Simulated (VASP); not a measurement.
# BePd (P4mm) in VASP: a series of runs

Runs on BePd. Level: r2SCAN. Tasks: single point.

Everything below comes from runs of VASP 6.6.1. Logs are shortened: lines on timing, memory, paths and dates and some standing lists are left out, and cuts for length are marked.

### Step 1. The cell of the first run

It takes space group P4mm (No. 99, tetragonal). The conventional cell has a = 2.813 Å, b = 2.813 Å, c = 2.813 Å, α = 90.00°, β = 90.00°, γ = 90.00°. Within 3.0 Å of Be (site symmetry 4mm) lie 8 Pd at 2.28 to 2.62 Å and 6 Be at 2.81 Å. Pd (site symmetry 4mm) has 8 Be at 2.28 to 2.62 Å and 6 Pd at 2.81 Å within 3.0 Å.

### Step 2. Single point, r2SCAN

POSCAR

```
BePd
1.0
    2.8130000000      0.0000000000      0.0000000000
    0.0000000000      2.8130000000      0.0000000000
    0.0000000000      0.0000000000      2.8130000000
Be Pd
1 1
Direct
    0.1066477071      0.0000000000      0.0000000000
    0.5000000000      0.5000000000      0.5000000000
```

INCAR.step1

```
SYSTEM = BePd
PREC = Accurate ; ENCUT = 520
ISMEAR = 0 ; SIGMA = 0.15
LREAL = .False. ; LASPH = .True.
NELM = 60 ; NBANDS = 13
GGA = PE ; ALGO = Normal
EDIFF = 1E-4 ; LWAVE = .True.
LCHARG = .False.
```

INCAR.step2

```
SYSTEM = BePd
PREC = Accurate ; ENCUT = 520
EDIFF = 1E-6 ; ISMEAR = 0
SIGMA = 0.15 ; LREAL = .False.
LASPH = .True. ; NELM = 60
ALGO = Normal ; ISIF = 2
LWAVE = .False. ; LCHARG = .True.
METAGGA = R2SCAN ; LMIXTAU = .True.
LELF = .True. ; LVHAR = .True.
NBANDS = 13 ; ISTART = 1
```

KPOINTS

```
regular mesh
0
Gamma
  16 16 16
  0 0 0
```

Potentials or basis: VASP PAW PBE potentials, release 64 (Be, Pd).

Launch:

```sh
cat potpaw_PBE.64/Be/POTCAR potpaw_PBE.64/Pd/POTCAR > POTCAR
cp INCAR.step1 INCAR
mpirun -np 1 vasp_std > vasp.out
cp INCAR.step2 INCAR
mpirun -np 1 vasp_std > vasp.out
```

OUTCAR:

```text
SYSTEM = BePd
   PREC = Accurate
   ENCUT = 520
   EDIFF = 1E-6
   ISMEAR = 0
   LREAL = .False.
   LASPH = .True.
   NELM = 60
   ISIF = 2
   METAGGA = R2SCAN
   ISTART = 1

 ion  position               nearest neighbor table
   1  0.107  0.000  0.000-   2 2.28   2 2.28   2 2.28   2 2.28   2 2.62   2 2.62   2 2.62   2 2.62

   2  0.500  0.500  0.500-   1 2.28   1 2.28   1 2.28   1 2.28   1 2.62   1 2.62   1 2.62   1 2.62

  LATTYP: Found a simple cubic cell.
 ALAT       =     2.8130000000

  Lattice vectors:

 A1 = (   2.8130000000,   0.0000000000,   0.0000000000)
 A2 = (   0.0000000000,   2.8130000000,   0.0000000000)
 A3 = (   0.0000000000,   0.0000000000,   2.8130000000)

Analysis of symmetry for initial positions (statically):
=====================================================================
 Subroutine PRICEL returns:
 Original cell was already a primitive cell.

 Routine SETGRP: Setting up the symmetry group for a
 simple cubic supercell.

 Subroutine GETGRP returns: Found  8 space group operations
 (whereof  8 operations were pure point group operations)
 out of a pool of 48 trial point group operations.

The static configuration has the point symmetry C_4v.

Analysis of symmetry for dynamics (positions and initial velocities):
=====================================================================
 Subroutine PRICEL returns:
 Original cell was already a primitive cell.

 Routine SETGRP: Setting up the symmetry group for a
 simple cubic supercell.

 Subroutine GETGRP returns: Found  8 space group operations
 (whereof  8 operations were pure point group operations)
 out of a pool of 48 trial point group operations.

The dynamic configuration has the point symmetry C_4v.

 Subroutine INISYM returns: Found  8 space group operations
 (whereof  8 operations are pure point group operations),
 and found     1 'primitive' translations

----------------------------------------------------------------------------------------

                                     Primitive cell

  volume of cell :      22.2592

  direct lattice vectors                    reciprocal lattice vectors
     2.813000000  0.000000000  0.000000000     0.355492357  0.000000000  0.000000000
     0.000000000  2.813000000  0.000000000     0.000000000  0.355492357  0.000000000
     0.000000000  0.000000000  2.813000000     0.000000000  0.000000000  0.355492357

  length of vectors
     2.813000000  2.813000000  2.813000000     0.355492357  0.355492357  0.355492357

  position of ions in fractional coordinates (direct lattice)
     0.106647707  0.000000000  0.000000000
     0.500000000  0.500000000  0.500000000

  ion indices of the primitive-cell ions
   primitive index   ion index
                 1           1
                 2           2

----------------------------------------------------------------------------------------

 KPOINTS: regular mesh

Automatic generation of k-mesh.
 Grid dimensions read from file:
 generate k-points for:   16   16   16

 Generating k-lattice:

  Cartesian coordinates                     Fractional coordinates (reciprocal lattice)
     0.022218272  0.000000000  0.000000000     0.062500000  0.000000000  0.000000000
     0.000000000  0.022218272  0.000000000     0.000000000  0.062500000  0.000000000
     0.000000000  0.000000000  0.022218272     0.000000000  0.000000000  0.062500000

  Length of vectors
     0.022218272  0.022218272  0.022218272

  Shift w.r.t. Gamma in fractional coordinates (k-lattice)
     0.000000000  0.000000000  0.000000000

 Subroutine IBZKPT returns following result:
 ===========================================

 Found    405 irreducible k-points:

 Following reciprocal coordinates:
            Coordinates               Weight
  0.000000  0.000000  0.000000      1.000000
  0.062500  0.000000  0.000000      2.000000
  0.000000  0.062500  0.000000      4.000000
  0.125000  0.000000  0.000000      2.000000
  0.000000  0.125000  0.000000      4.000000
  0.187500  0.000000  0.000000      2.000000
[... 16 lines left out ...]
  0.187500  0.062500  0.000000      8.000000
  0.000000  0.187500  0.062500      8.000000
 [... further k-points ...]
   k-points           NKPTS =    405   k-points in BZ     NKDIM =    405   number of bands    NBANDS=     13
   number of dos      NEDOS =    301   number of ions     NIONS =      2
   total plane-waves  NPLWV =  13824
   dimension x,y,z NGX =    24 NGY =   24 NGZ =   24
   dimension x,y,z NGXF=    48 NGYF=   48 NGZF=   48
   ions per type =               1   1
   NGX,Y,Z   is equivalent  to a cutoff of  14.18, 14.18, 14.18 a.u.
   NGXF,Y,Z  is equivalent  to a cutoff of  28.37, 28.37, 28.37 a.u.
 SYSTEM =  BePd
   PREC   = accura    normal or accurate (medium, high low for compatibility)
   ISTART =      1    job   : 0-new  1-cont  2-samecut
   ICHARG =      0    charge: 1-file 2-atom 10-const
   ISPIN  =      1    spin polarized calculation?
   LNONCOLLINEAR =      F non collinear calculations
   LSORBIT =      F    spin-orbit coupling
   LASPH  =      T    aspherical Exc in radial PAW
   ENCUT  =  520.0 eV  38.22 Ry    6.18 a.u.   5.23  5.23  5.23*2*pi/ulx,y,z
   NELM   =     60;   NELMIN=  2; NELMDL=  0     # of ELM steps
   EDIFF  = 0.1E-05   stopping-criterion for ELM
   LREAL  =      F    real-space projection
[... 7 lines left out ...]
   TEBEG  =    0.0;   TEEND  =   0.0 temperature during run
   PSTRESS=    0.0 pullay stress
   NELECT =      12.0000    total number of electrons
   NUPDOWN=      -1.0000    fix difference up-down
   EMIN   =  10.00;   EMAX   =-10.00  energy-range for DOS
   EFERMI =   0.00;   METHOD = LEGACY
   ISMEAR =     0;   SIGMA  =   0.15  broadening in eV -4-tet -1-fermi 0-gaus
   EFERMI_NEDOS =   21; number of points for ismear=-14 and -15
   IALGO  =     38    algorithm
   IMIX   =      4    mixing-type and parameters
     AMIX     =   0.40;   BMIX     =  1.00
     AMIX_MAG =   1.60;   BMIX_MAG =  1.00
  volume/ion in A,a.u.               =      11.13        75.11
  Fermi-wavevector in a.u.,A,eV,Ry     =   1.332393  2.517857 24.154012  1.775270
  Thomas-Fermi vector in A             =   2.461331
   LORBIT       =      0    0 simple, 1 ext, 2 COOP (PROOUT), +10 PAW based schemes
   METAGGA = R2SCAN    functional components
   LHFCALC =     F    Hartree Fock is set to
   AEXX    =    0.0000 exact exchange contribution
   IVDW    =     0    specifies the selected vdW correction
   LEPSILON=     F    determine dielectric tensor
   LRPA    =     F    only Hartree local field effects (RPA)
 non-spin polarized calculation
 Gauss-broadening in eV      SIGMA  =   0.15
  energy-cutoff  :      520.00
  volume of cell :       22.26
 maximum number of plane-waves:       624
 NGX is ok and might be reduce to    24
   NGX = 11   NGY = 11   NGZ = 11

 number of electron      12.0000003 magnetization

 Free energy of the ion-electron system (eV)
  ---------------------------------------------------
  ext. energy  EPLUGINS =         0.00000000
  ---------------------------------------------------
  free energy    TOTEN  =       -28.26701899 eV

  energy without entropy =      -28.25900359  energy(sigma->0) =      -28.26301129

 E-fermi :   9.8469     XC(G=0): -13.4233

 val. band max:        9.8317316965   @ k =   0.5000   0.2500   0.0625
 cond. band min:       9.8546095054   @ k =   0.4375   0.3750   0.0625
 fundamental gap:      0.0228778089
 Fermi energy:         9.8469266050

 k-point     1 :       0.0000    0.0000    0.0000
  band No.  band energies     occupation
      1      -0.3876      2.00000
      2       3.8568      2.00000
      3       3.8765      2.00000
      4       7.2181      2.00000
      5       7.2578      2.00000
      6       7.2578      2.00000
      7      15.7701      0.00000
      8      15.7701      0.00000
      9      16.4954      0.00000
     10      23.5929      0.00000
     11      24.7757      0.00000
     12      27.2027      0.00000
     13      30.7456      0.00000

 k-point     2 :       0.0625    0.0000    0.0000
  band No.  band energies     occupation
      1      -0.3095      2.00000
      2       3.8946      2.00000
      3       3.8994      2.00000
      4       7.1846      2.00000
      5       7.1846      2.00000
      6       7.2236      2.00000
      7      15.9117      0.00000
      8      15.9117      0.00000
      9      16.0664      0.00000
     10      24.0849      0.00000
     11      24.6526      0.00000
     12      27.1855      0.00000
     13      30.7427      0.00000

 k-point     3 :       0.0000    0.0625    0.0000
  band No.  band energies     occupation
      1      -0.3067      2.00000
      2       3.8803      2.00000
      3       3.9141      2.00000
      4       7.1235      2.00000
      5       7.1918      2.00000
      6       7.2779      2.00000
      7      15.3835      0.00000
      8      15.9267      0.00000
      9      16.6743      0.00000
     10      23.5576      0.00000
     11      24.9787      0.00000
     12      27.2948      0.00000
     13      30.7440      0.00000
[... 305 lines left out ...]
 k-point    23 :       0.1875    0.0625    0.0000
  band No.  band energies     occupation
      1       0.3611      2.00000
      2       4.0592      2.00000
      3       4.2363      2.00000
      4       6.6376      2.00000
      5       6.7110      2.00000
      6       7.1996      2.00000
      7      13.8841      0.00000
      8      16.6304      0.00000
      9      17.0606      0.00000
     10      24.0410      0.00000
     11      26.2868      0.00000
     12      27.3743      0.00000
     13      30.6874      0.00000

 k-point    24 :       0.0000    0.1875    0.0625
  band No.  band energies     occupation
      1       0.3859      2.00000
      2       4.0645      2.00000
      3       4.2331      2.00000
      4       6.5134      2.00000
      5       6.7673      2.00000
      6       7.2648      2.00000
      7      13.5317      0.00000
      8      16.6490      0.00000
      9      17.7040      0.00000
     10      23.1958      0.00000
     11      25.8837      0.00000
     12      28.3484      0.00000
     13      30.7070      0.00000

 [... further k-points ...]
[... 5 lines left out ...]
  --------------------------------------------------------------------------------------
  -------------------------------------------------------------------------------------
  Total        0.2378722      1.0292742      1.0292742      0.0000000     -0.0000000      0.0000000
  in kB       17.1216313     74.0853746     74.0853746      0.0000000     -0.0000000      0.0000000
  external PRESSURE =      55.0974602 kB  Pullay stress =       0.0000000 kB

 VOLUME and BASIS-vectors are now :
 -----------------------------------------------------------------------------
  energy-cutoff  :      520.00
  volume of cell :       22.26
      direct lattice vectors                 reciprocal lattice vectors
     2.813000000  0.000000000  0.000000000     0.355492357  0.000000000  0.000000000
     0.000000000  2.813000000  0.000000000     0.000000000  0.355492357  0.000000000
     0.000000000  0.000000000  2.813000000     0.000000000  0.000000000  0.355492357

 POSITION                                       TOTAL-FORCE (eV/Angst)
 -----------------------------------------------------------------------------------
      0.30000      0.00000      0.00000        -1.306495      0.000000     -0.000000
      1.40650      1.40650      1.40650         1.306495     -0.000000      0.000000
 -----------------------------------------------------------------------------------
    total drift:                                0.000244     -0.000000      0.000000

  FREE ENERGIE OF THE ION-ELECTRON SYSTEM (eV)
  ---------------------------------------------------
  free  energy   TOTEN  =       -28.2670189858 eV

  energy  without entropy=      -28.2590035853  energy(sigma->0) =      -28.26301129
```

It took 10 min on 1 thread of Oxide Virtual Turin-like, shared host; peak memory 0.21 GiB.

Results:

* Free energy: -28.2670 eV
* Pressure: 5.5 GPa
* Largest force: 1.306 eV/Å
* Band gap on the k mesh: zero (band 6 reaches 14.30 eV, above the bottom of band 7 at 8.38 eV)

Forces on the atoms (eV/Å):
```
Be  -1.306  0.000  0.000
Pd   1.306  0.000  0.000
```

Levels at points of the mesh, in eV from the Fermi level:
| k point | band 4 | band 5 | band 6 | band 7 | band 8 | band 9 |
| --- | --- | --- | --- | --- | --- | --- |
| (0.00, 0.00, 0.00) | -2.63 | -2.59 | -2.59 | 5.92 | 5.92 | 6.65 |
| (0.50, 0.00, 0.00) | -4.12 | -4.12 | -2.48 | 0.12 | 10.59 | 10.59 |
| (0.00, 0.50, 0.00) | -4.30 | -3.95 | -2.41 | -0.11 | 9.21 | 11.22 |
| (0.50, 0.50, 0.00) | -3.58 | -1.89 | -1.63 | -1.45 | 5.62 | 6.01 |
| (0.00, 0.50, 0.50) | -3.85 | -1.66 | -1.66 | -1.46 | 5.75 | 6.03 |
| (0.50, 0.50, 0.50) | -1.39 | -1.36 | 4.43 | 4.91 | 4.91 | 6.07 |

Caveat: the cell differs from its parent crystal (all Be atoms moved -0.300 Å, as atom 1 towards its neighbour atom 1 (Be) at 2.813 Å); the PAW data sets were made with another functional, which shifts forces and pressure a little.

### Step 3. Single point, r2SCAN

POSCAR, as its differences from that of step 2:

```diff
@@ -8,3 +8,3 @@
 Direct
-    0.1066477071      0.0000000000      0.0000000000
+   -0.0799857803      0.0000000000      0.0000000000
     0.5000000000      0.5000000000      0.5000000000
```

INCAR.step1

```
PREC = Accurate ; ENCUT = 520
ISMEAR = 0 ; SIGMA = 0.15
LREAL = F ; LASPH = T
NELM = 80 ; NBANDS = 13
GGA = PE ; ALGO = Normal
EDIFF = 1E-4 ; LWAVE = T
LCHARG = F
```

INCAR.step2

```
PREC = Accurate ; ENCUT = 520
EDIFF = 1E-6 ; ISMEAR = 0
SIGMA = 0.15 ; LREAL = F
LASPH = T ; NELM = 80
ALGO = Normal ; ISIF = 2
LWAVE = F ; LCHARG = T
METAGGA = R2SCAN ; LMIXTAU = T
LELF = T ; LVHAR = T
NBANDS = 13 ; ISTART = 1
```

KPOINTS

```
Automatic mesh
0
Gamma
  16 16 16
```

Potentials or basis: VASP PAW PBE potentials, release 64 (Be, Pd).

Launch:

```sh
cat potpaw_PBE.64/Be/POTCAR potpaw_PBE.64/Pd/POTCAR > POTCAR
cp INCAR.step1 INCAR
mpirun -np 1 vasp_std > vasp.out
cp INCAR.step2 INCAR
mpirun -np 1 vasp_std > vasp.out
```

OUTCAR:

```text
PREC = Accurate
   ENCUT = 520
   EDIFF = 1E-6
   ISMEAR = 0
   LREAL = F
   LASPH = T
   NELM = 80
   ISIF = 2
   METAGGA = R2SCAN
   ISTART = 1

 ion  position               nearest neighbor table
   1  0.920  0.000  0.000-   2 2.31   2 2.31   2 2.31   2 2.31   2 2.57   2 2.57   2 2.57   2 2.57

   2  0.500  0.500  0.500-   1 2.31   1 2.31   1 2.31   1 2.31   1 2.57   1 2.57   1 2.57   1 2.57

  LATTYP: Found a simple cubic cell.
 ALAT       =     2.8130000000

  Lattice vectors:
[... 562 lines left out ...]
      6       7.2948      2.00000
      7      13.5287      0.00000
      8      16.6246      0.00000
      9      17.4538      0.00000
     10      23.4969      0.00000
     11      25.9996      0.00000
     12      28.4144      0.00000
     13      30.7151      0.00000

 [... further k-points ...]
[... 5 lines left out ...]
  --------------------------------------------------------------------------------------
  -------------------------------------------------------------------------------------
  Total        0.1574278      0.6099936      0.6099936      0.0000000      0.0000000      0.0000000
  in kB       11.3313790     43.9062832     43.9062832      0.0000000      0.0000000      0.0000000
  external PRESSURE =      33.0479818 kB  Pullay stress =       0.0000000 kB

 VOLUME and BASIS-vectors are now :
 -----------------------------------------------------------------------------
  energy-cutoff  :      520.00
  volume of cell :       22.26
      direct lattice vectors                 reciprocal lattice vectors
     2.813000000  0.000000000  0.000000000     0.355492357  0.000000000  0.000000000
     0.000000000  2.813000000  0.000000000     0.000000000  0.355492357  0.000000000
     0.000000000  0.000000000  2.813000000     0.000000000  0.000000000  0.355492357

 POSITION                                       TOTAL-FORCE (eV/Angst)
 -----------------------------------------------------------------------------------
      2.58800      0.00000      0.00000         0.982741      0.000000      0.000000
      1.40650      1.40650      1.40650        -0.982741     -0.000000     -0.000000
 -----------------------------------------------------------------------------------
    total drift:                               -0.000176     -0.000000      0.000000

  FREE ENERGIE OF THE ION-ELECTRON SYSTEM (eV)
  ---------------------------------------------------
  free  energy   TOTEN  =       -28.3528357220 eV

  energy  without entropy=      -28.3442732758  energy(sigma->0) =      -28.34855450
```

OSZICAR.step1:

```text
N       E                     dE             d eps       ncg     rms          rms(c)
DAV:   1     0.473871200207E+02    0.47387E+02   -0.60200E+03 10618   0.863E+02
DAV:   2    -0.995584006478E+01   -0.57343E+02   -0.53683E+02 12545   0.185E+02
DAV:   3    -0.109645128154E+02   -0.10087E+01   -0.10069E+01 13085   0.250E+01
DAV:   4    -0.109707903316E+02   -0.62775E-02   -0.62770E-02 12664   0.225E+00
DAV:   5    -0.109709177255E+02   -0.12739E-03   -0.12739E-03 13306   0.314E-01    0.100E+01
DAV:   6    -0.101583372761E+02    0.81258E+00   -0.71909E+00 12020   0.199E+01    0.324E+00
DAV:   7    -0.100538079811E+02    0.10453E+00   -0.53844E-01 11525   0.600E+00    0.180E+00
DAV:   8    -0.100376222915E+02    0.16186E-01   -0.89474E-03 13000   0.605E-01    0.472E-01
DAV:   9    -0.100363737294E+02    0.12486E-02   -0.12193E-03 12983   0.224E-01    0.333E-02
DAV:  10    -0.100363541799E+02    0.19549E-04   -0.10862E-04  7182   0.672E-02
   1 F= -.10036354E+02 E0= -.10031833E+02  d E =-.904208E-02
```

Wall time 8.1 min (1 thread of Oxide Virtual Turin-like, shared host); peak memory 0.22 GiB.

Results:

| Item | Value |
| --- | --- |
| Free energy | -28.3528 eV |
| Pressure | 3.3 GPa |
| Largest force | 0.983 eV/Å |
| Band gap on the k mesh | zero (band 6 reaches 14.53 eV, above the bottom of band 7 at 8.42 eV) |

Forces on the atoms (eV/Å):
```
Be   0.983  0.000  0.000
Pd  -0.983  0.000  0.000
```

Stress tensor (GPa, compression positive):
```
1.13 0.00 0.00
0.00 4.39 0.00
0.00 0.00 4.39
```

Levels at points of the mesh, in eV from the Fermi level:
```tsv
k point	band 2	band 3	band 4	band 5	band 6	band 7	band 8	band 9	band 10	band 11
(0.00, 0.00, 0.00)	-5.93	-5.92	-2.57	-2.55	-2.55	5.90	5.90	6.31	14.20	14.85
(0.50, 0.00, 0.00)	-5.40	-5.03	-4.11	-4.11	-2.42	0.06	10.79	10.79	11.97	15.74
(0.00, 0.50, 0.00)	-5.37	-5.09	-4.21	-4.01	-2.38	-0.08	9.70	11.15	13.02	14.96
(0.50, 0.50, 0.00)	-5.25	-3.69	-3.57	-1.92	-1.77	-1.42	5.69	6.13	9.81	16.85
(0.00, 0.50, 0.50)	-5.06	-3.74	-3.74	-1.77	-1.77	-1.43	5.77	6.13	10.19	16.95
(0.50, 0.50, 0.50)	-6.75	-6.75	-1.35	-1.34	4.68	5.24	5.24	6.01	7.73	7.79
```

Caveat: the cell differs from its parent crystal (all Be atoms moved +0.225 Å, as atom 1 towards its neighbour atom 1 (Be) at 2.813 Å); the PAW data sets were made with another functional, which shifts forces and pressure a little.

[end of part 1 of 2]
